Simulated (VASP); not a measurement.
# How precision settings and SCF solver change a VASP run on MnSb, part 3 of 4

A convergence test on MnSb: the precision settings and SCF solver. The atoms are off their equilibrium sites, so that forces can be compared too. The series runs use LDA. The atoms of the start are displaced at random from the sites of a P6_3/mmc cell.

VASP 6.6.1; LDA, spin-polarised from a ferromagnetic start; plane waves and PAW (Mn_pv, Sb).

Still holding for the runs below: The magnetic state follows from one typed start and may not be the lowest. The k-mesh is coarse for a metal.

So far. Step 12 (SCF solver: ALGO = Fast): Against the first of the series the energy stays within 0.01 meV an atom and the pressure within 0.01 GPa, after 16 cycles in 98 s. Step 13 (SCF solver: ALGO = VeryFast): Against the first of the series the energy stays within 0.01 meV an atom; the pressure moves by -0.01 GPa, after 22 cycles in 2.2 min.

### Step 14. SCF solver: ALGO = All

INCAR reads:

```
SYSTEM = MnSb
PREC = Accurate
ENCUT = 400
EDIFF = 1E-06
NELM = 100
ISMEAR = -1
SIGMA = 0.05
LREAL = .FALSE.
ALGO = All
GGA = CA
NBANDS = 31
ISPIN = 2
MAGMOM = 4 4 0 0
LASPH = .TRUE.
LMAXMIX = 4
LORBIT = 11
LWAVE = .FALSE.
LCHARG = .FALSE.
KPAR = 4
ISIF = 2
```

POSCAR reads:

```
MnSb
1.0
    4.1400000000      0.0000000000      0.0000000000
   -2.0700000000      3.5853451717      0.0000000000
    0.0000000000      0.0000000000      5.7900000000
Mn Sb
2 2
Direct
    0.0000090000      0.0007380000     -0.0065690000
    0.0046860000     -0.0053670000      0.5070220000
    0.3407950000      0.6734470000      0.2569570000
    0.6699990000      0.3470680000      0.7494560000
```

KPOINTS reads:

```
Automatic mesh
0
Gamma
6 6 4
0 0 0
```

Potentials, in the order of the species: Mn_pv and Sb (PBE family, release 64).

Launch:

```
mpirun -np 4 vasp_std
```

Log:

```text
[... set-up lines as in an earlier step ...]
 entering main loop
       N       E                     dE             d eps       ncg     rms           ort
DAV:   1     0.275246784509E+03    0.27525E+03   -0.16556E+04  2356   0.107E+03
DAV:   2    -0.170278454106E+02   -0.29227E+03   -0.27904E+03  2356   0.300E+02
DAV:   3    -0.308569373522E+02   -0.13829E+02   -0.13595E+02  2356   0.755E+01
DAV:   4    -0.310755081855E+02   -0.21857E+00   -0.21842E+00  2356   0.966E+00
DAV:   5    -0.310808267885E+02   -0.53186E-02   -0.53185E-02  2356   0.159E+00
SDA:   6    -0.153996217850E+02    0.15681E+02   -0.53185E-02  2356   0.119E+03   0.000E+00
 gam= 0.000 g(H,U,f)=  0.540E+02 0.619E+02 0.304E+01 ort(H,U,f) = 0.000E+00 0.000E+00 0.000E+00
 gam= 0.000 trial= 0.400  step=  0.1954 mean=  0.4000
CGA:   7    -0.276276113206E+02   -0.12228E+02   -0.11622E+02  2356   0.501E+01   0.227E+01
 gam= 0.042 g(H,U,f)=  0.338E+01 0.153E+01 0.945E-01 ort(H,U,f) =-0.806E+01 0.983E+01 0.499E+00
 gam= 0.042 trial= 0.380  step=  0.3379 mean=  0.3795
[...]
gam= 0.565 trial= 0.350  step=  0.3220 mean=  0.3502
CGA:  20    -0.287841502630E+02   -0.29266E-04   -0.29263E-04  2356   0.584E-04  -0.985E-07
 gam= 0.321 g(H,U,f)=  0.383E-04 0.190E-04 0.107E-05 ort(H,U,f) =-0.151E-04 0.580E-05 0.923E-05
 gam= 0.321 trial= 0.347  step=  0.4785 mean=  0.3474
CGA:  21    -0.287841642267E+02   -0.13964E-04   -0.13968E-04  2356   0.538E-04  -0.424E-07
 gam= 0.920 g(H,U,f)=  0.174E-04 0.358E-04 0.579E-06 ort(H,U,f) = 0.139E-05-0.293E-05 0.150E-05
 gam= 0.920 trial= 0.361  step=  0.1823 mean=  0.3605
CGA:  22    -0.287841691273E+02   -0.49006E-05   -0.48967E-05  2356   0.129E-04   0.218E-07
 gam= 0.240 g(H,U,f)=  0.887E-05 0.390E-05 0.108E-06 ort(H,U,f) = 0.376E-06 0.363E-06-0.717E-06
 gam= 0.240 trial= 0.343  step=  0.5515 mean=  0.3427
CGA:  23    -0.287841726800E+02   -0.35527E-05   -0.35529E-05  2356   0.547E-05  -0.344E-08
 gam= 0.425 g(H,U,f)=  0.248E-05 0.294E-05 0.509E-07 ort(H,U,f) = 0.406E-08 0.777E-07-0.852E-07
 gam= 0.425 trial= 0.364  step=  0.1911 mean=  0.3636
CGA:  24    -0.287841732023E+02   -0.52222E-06   -0.52232E-06  2356   0.261E-05   0.336E-09
 gam= 0.477 g(H,U,f)=  0.142E-05 0.113E-05 0.540E-07 ort(H,U,f) = 0.894E-06-0.846E-06-0.477E-07
 gam= 0.477 trial= 0.346  step=  0.4454 mean=  0.3463
 final diagonalization occupied
   1 F= -.28784173E+02 E0= -.28773581E+02  d E =-.211851E-01  mag=     6.3681
```

Run time: 2.6 min. Hardware: 4 MPI ranks of AMD EPYC 7R43, shared host; peak memory 2 GiB; 10 min of CPU time.

OUTCAR, selected parts (step 14):

```text
  Total       -5.7903245     -5.5217997     -6.3175744      0.0897540     -0.0083671     -0.0008959
  in kB     -107.9452672   -102.9393345   -117.7744465      1.6732253     -0.1559822     -0.0167017
  external PRESSURE =    -109.5530161 kB  Pullay stress =       0.0000000 kB

 POSITION                                       TOTAL-FORCE (eV/Angst)
 -----------------------------------------------------------------------------------
     -0.00149      0.00265      5.75197         0.009129      0.153239      0.278620
     -2.03949      3.56610      2.93566        -0.126119      0.262801     -0.185220
      0.01686      2.41454      1.48778        -0.016947     -0.115097     -0.143254
      2.05537      1.24436      4.33935         0.133938     -0.300943      0.049854
 -----------------------------------------------------------------------------------
    total drift:                               -0.000229      0.000812      0.000893

  FREE ENERGIE OF THE ION-ELECTRON SYSTEM (eV)
  ---------------------------------------------------
  free  energy   TOTEN  =       -28.7841732023 eV

  energy  without entropy=      -28.7629880636  energy(sigma->0) =      -28.77358063

[... 3 parts as in an earlier step ...]

[... 1 further part left out ...]
[key lines of the parts left out:]
E-fermi :   7.3037
```

Against the first of the series the energy stays within 0.01 meV an atom; the pressure moves by +0.05 GPa, after 24 cycles in 2.6 min.

### Step 15. SCF solver: ALGO = Damped

Edit INCAR of step 14 so:

```diff
@@ -8,3 +8,3 @@
 LREAL = .FALSE.
-ALGO = All
+ALGO = Damped
 GGA = CA
```

POSCAR is that of step 14.

KPOINTS is that of step 14.

Launch:

```
mpirun -np 4 vasp_std
```

Log:

```text
[... set-up lines as in an earlier step ...]
 entering main loop
       N       E                     dE             d eps       ncg     rms           ort
DAV:   1     0.429068590240E+03    0.42907E+03   -0.15064E+04  2356   0.107E+03
DAV:   2     0.621455240178E+02   -0.36692E+03   -0.35485E+03  2356   0.360E+02
DAV:   3    -0.157627679813E+02   -0.77908E+02   -0.73927E+02  2356   0.159E+02
DAV:   4    -0.294297966723E+02   -0.13667E+02   -0.13095E+02  2356   0.682E+01
[...]
DMP:  98     0.439203470727E+03    0.50314E+00   -0.61202E+03  2356   0.205E+04  -0.135E+04
DMP:  99     0.438731092567E+03   -0.47238E+00   -0.62454E+03  2356   0.209E+04  -0.138E+04
DMP: 100     0.434270102213E+03   -0.44610E+01   -0.62029E+03  2356   0.207E+04  -0.137E+04
 final diagonalization occupied
 -----------------------------------------------------------------------------
|                                                                             |
|           W    W    AA    RRRRR   N    N  II  N    N   GGGG   !!!           |
|           W    W   A  A   R    R  NN   N  II  NN   N  G    G  !!!           |
|           W    W  A    A  R    R  N N  N  II  N N  N  G       !!!           |
|           W WW W  AAAAAA  RRRRR   N  N N  II  N  N N  G  GGG   !            |
|           WW  WW  A    A  R   R   N   NN  II  N   NN  G    G                |
|           W    W  A    A  R    R  N    N  II  N    N   GGGG   !!!           |
|                                                                             |
|     The electronic self-consistency was not achieved in the given           |
|     number of steps (NELM). The forces and other quantities evaluated       |
|     might not be reliable so examine the results carefully. If you find     |
|     spurious results, we suggest increasing NELM, if you were close to      |
|     convergence or switching to a different ALGO or adjusting the           |
|     density mixing parameters otherwise.                                    |
|                                                                             |
 -----------------------------------------------------------------------------

   1 F= 0.43427010E+03 E0= 0.43428153E+03  d E =-.228581E-01  mag=     0.0657
```

It took 7.1 min on 4 MPI ranks; peak memory 2 GiB.

Parts of OUTCAR (step 15):

```text
 spin component 1
 k-point     1 :       0.0000    0.0000    0.0000
  band No.  band energies     occupation
    ...
     14      14.7451      1.00000
     15      18.3233      1.00000
     16      24.7036      1.00000
     17      42.5983      1.00000
     18      40.0107      0.96863
     19      30.3214      0.00000
     20      22.1947      0.00000
     21      12.7087      0.00000
     22       8.9171      0.00000
     23      24.1782      0.00000
    ...

 k-point     2 :       0.1667    0.0000    0.0000
  band No.  band energies     occupation
    ...
     13      16.5802      1.00000
     14      17.4417      1.00000
     15      18.5369      1.00000
     16      21.4530      1.00000
     17      42.4574      1.00000
     18      40.4983      0.22753
     19      31.7594      0.00000
     20      22.2876      0.00000
     21      29.0967      0.00000
     22      25.7022      0.00000
    ...

  Total      569.5437987    569.1558559    -49.0937839     -1.6169424     -0.8824456      2.8402688
  in kB    10617.6359933  10610.4038269   -915.2236024    -30.1436102    -16.4508624     52.9492912
  external PRESSURE =    6770.9387393 kB  Pullay stress =       0.0000000 kB

 POSITION                                       TOTAL-FORCE (eV/Angst)
 -----------------------------------------------------------------------------------
     -0.00149      0.00265      5.75197        -2.372931      1.896399     24.552755
     -2.03949      3.56610      2.93566        -0.482306     -0.060706      2.273399
      0.01686      2.41454      1.48778         1.114785     -0.578091   -160.591495
      2.05537      1.24436      4.33935         1.740453     -1.257602    133.765341
 -----------------------------------------------------------------------------------
    total drift:                               -1.003993     -3.160909     58.973938

  FREE ENERGIE OF THE ION-ELECTRON SYSTEM (eV)
  ---------------------------------------------------
  free  energy   TOTEN  =       434.2701022128 eV

  energy  without entropy=      434.2929603421  energy(sigma->0) =      434.28153128

 magnetization (x)
# of ion       s       p       d       tot
------------------------------------------
    1       -0.004   0.002   0.013   0.011
    2       -0.003   0.027   0.010   0.034
    3        0.000   0.006   0.001   0.007
    4       -0.001   0.002   0.001   0.001
--------------------------------------------------
tot         -0.008   0.037   0.025   0.054

[... 8 parts as in an earlier step ...]

[... 16 further parts left out ...]
[key lines of the parts left out:]
E-fermi :  10.3808
```

EDIFF was not reached within NELM cycles, so the run counts as unconverged.

### Step 16. SCF solver: AMIX = 0.1, BMIX = 0.01

Edit INCAR of step 15 so:

```diff
@@ -8,3 +8,3 @@
 LREAL = .FALSE.
-ALGO = Damped
+ALGO = Normal
 GGA = CA
@@ -20 +20,3 @@
 ISIF = 2
+AMIX = 0.1
+BMIX = 0.01
```

POSCAR is that of step 15.

KPOINTS is that of step 15.

Launch:

```
mpirun -np 4 vasp_std
```

Log:

```text
[... set-up lines as in an earlier step ...]
 entering main loop
       N       E                     dE             d eps       ncg     rms          rms(c)
[... 5 cycles as in an earlier step ...]
DAV:   6    -0.291317771017E+02    0.19490E+01   -0.20798E+00 10642   0.141E+01    0.835E+00
DAV:   7    -0.289003781698E+02    0.23140E+00   -0.84559E-01 10687   0.805E+00    0.543E+00
DAV:   8    -0.288571784912E+02    0.43200E-01   -0.10062E-01  9795   0.264E+00    0.410E+00
DAV:   9    -0.287995694630E+02    0.57609E-01   -0.64819E-02 10742   0.207E+00    0.289E+00
[...]
DAV:  16    -0.287841661613E+02   -0.38402E-05   -0.63332E-05 10845   0.601E-02    0.505E-02
DAV:  17    -0.287841746527E+02   -0.84914E-05   -0.18480E-05 10435   0.330E-02    0.127E-02
DAV:  18    -0.287841737630E+02    0.88972E-06   -0.45585E-06  7924   0.999E-03
   1 F= -.28784174E+02 E0= -.28773575E+02  d E =-.211969E-01  mag=     6.3676
```

The job ended after 2.1 min (4 MPI ranks; peak memory 1.1 GiB).

OUTCAR, selected parts (step 16):

```text
  Total       -5.8392833     -5.5704557     -6.3621036      0.0900131     -0.0083759     -0.0008550
  in kB     -108.8579748   -103.8463957   -118.6045743      1.6780556     -0.1561467     -0.0159384
  external PRESSURE =    -110.4363149 kB  Pullay stress =       0.0000000 kB

 POSITION                                       TOTAL-FORCE (eV/Angst)
 -----------------------------------------------------------------------------------
     -0.00149      0.00265      5.75197         0.009054      0.153201      0.278522
     -2.03949      3.56610      2.93566        -0.125976      0.262608     -0.185247
      0.01686      2.41454      1.48778        -0.016997     -0.114973     -0.142701
      2.05537      1.24436      4.33935         0.133919     -0.300836      0.049426
 -----------------------------------------------------------------------------------
    total drift:                               -0.000112      0.000373      0.000612

  FREE ENERGIE OF THE ION-ELECTRON SYSTEM (eV)
  ---------------------------------------------------
  free  energy   TOTEN  =       -28.7841737630 eV

  energy  without entropy=      -28.7629768618  energy(sigma->0) =      -28.77357531

 magnetization (x)
# of ion       s       p       d       tot
------------------------------------------
    1        0.030   0.019   3.170   3.218
    2        0.029   0.020   3.095   3.143
    3        0.010  -0.115   0.005  -0.099
    4        0.009  -0.116   0.006  -0.101
--------------------------------------------------
tot          0.078  -0.192   6.276   6.162

[... 2 parts as in an earlier step ...]

[... 1 further part left out ...]
[key lines of the parts left out:]
E-fermi :   7.3037
```

Against the first of the series the energy stays within 0.01 meV an atom; the pressure moves by -0.04 GPa, after 18 cycles in 2.1 min.

### Step 17. SCF solver: AMIX = 0.8

Edit INCAR of step 16 so:

```diff
@@ -20,3 +20,2 @@
 ISIF = 2
-AMIX = 0.1
-BMIX = 0.01
+AMIX = 0.8
```

POSCAR is that of step 16.

KPOINTS is that of step 16.

Launch:

```
mpirun -np 4 vasp_std
```

Log:

```text
[... set-up lines as in an earlier step ...]
 entering main loop
       N       E                     dE             d eps       ncg     rms          rms(c)
[... 5 cycles as in an earlier step ...]
DAV:   6    -0.683494801500E+02   -0.37269E+02   -0.10680E+02 10159   0.944E+01    0.761E+01
DAV:   7    -0.276746932421E+02    0.40675E+02   -0.11571E+02 10432   0.757E+01    0.110E+01
DAV:   8    -0.285752496662E+02   -0.90056E+00   -0.44750E+00 10096   0.154E+01    0.548E+00
DAV:   9    -0.291670270520E+02   -0.59178E+00   -0.21657E+00 11430   0.123E+01    0.854E+00
[...]
DAV:  18    -0.287841719875E+02   -0.34885E-05   -0.77843E-06 10173   0.146E-02    0.153E-02
DAV:  19    -0.287841737893E+02   -0.18018E-05   -0.20928E-06  9107   0.815E-03    0.904E-03
DAV:  20    -0.287841739073E+02   -0.11802E-06   -0.40053E-07  5489   0.430E-03
   1 F= -.28784174E+02 E0= -.28773581E+02  d E =-.211853E-01  mag=     6.3683
```

Wall time 2.4 min (4 MPI ranks); peak memory 1.1 GiB.

From OUTCAR (step 17):

```text
  Total       -5.8138199     -5.5453493     -6.3395560      0.0897035     -0.0083708     -0.0008949
  in kB     -108.3832778   -103.3783547   -118.1842351      1.6722843     -0.1560518     -0.0166829
  external PRESSURE =    -109.9819559 kB  Pullay stress =       0.0000000 kB

 POSITION                                       TOTAL-FORCE (eV/Angst)
 -----------------------------------------------------------------------------------
     -0.00149      0.00265      5.75197         0.009064      0.153150      0.278318
     -2.03949      3.56610      2.93566        -0.125955      0.262543     -0.185025
      0.01686      2.41454      1.48778        -0.017006     -0.114919     -0.142678
      2.05537      1.24436      4.33935         0.133898     -0.300774      0.049385
 -----------------------------------------------------------------------------------
    total drift:                               -0.000042      0.000134      0.000641

  FREE ENERGIE OF THE ION-ELECTRON SYSTEM (eV)
  ---------------------------------------------------
  free  energy   TOTEN  =       -28.7841739073 eV

  energy  without entropy=      -28.7629886354  energy(sigma->0) =      -28.77358127

[... 3 parts as in an earlier step ...]

[... 1 further part left out ...]
[key lines of the parts left out:]
E-fermi :   7.3038
```

Against the first of the series the energy stays within 0.01 meV an atom; the pressure moves by +0.01 GPa, after 20 cycles in 2.4 min.

(Part 3 of 4 ends here.)

[Lines on the potential files, build, host, timing and source positions are cut from VASP's logs without a mark.]

[Logs are printed without paths, hosts, clocks, repeated set-up lines and the standing remarks that a program may print on its own settings, such as how far it seeks lower states.]

[Hosts, paths, dates, database ids (printed as entryN), source tags and the programs' standing remarks are cut or masked in the printed files.]

[A measured line is paired with the nearest computed mode of its activity, which favours agreement.]

[In band tables of VASP the shares of atoms and orbitals are scaled to a sum of 1 inside the atoms' spheres.]
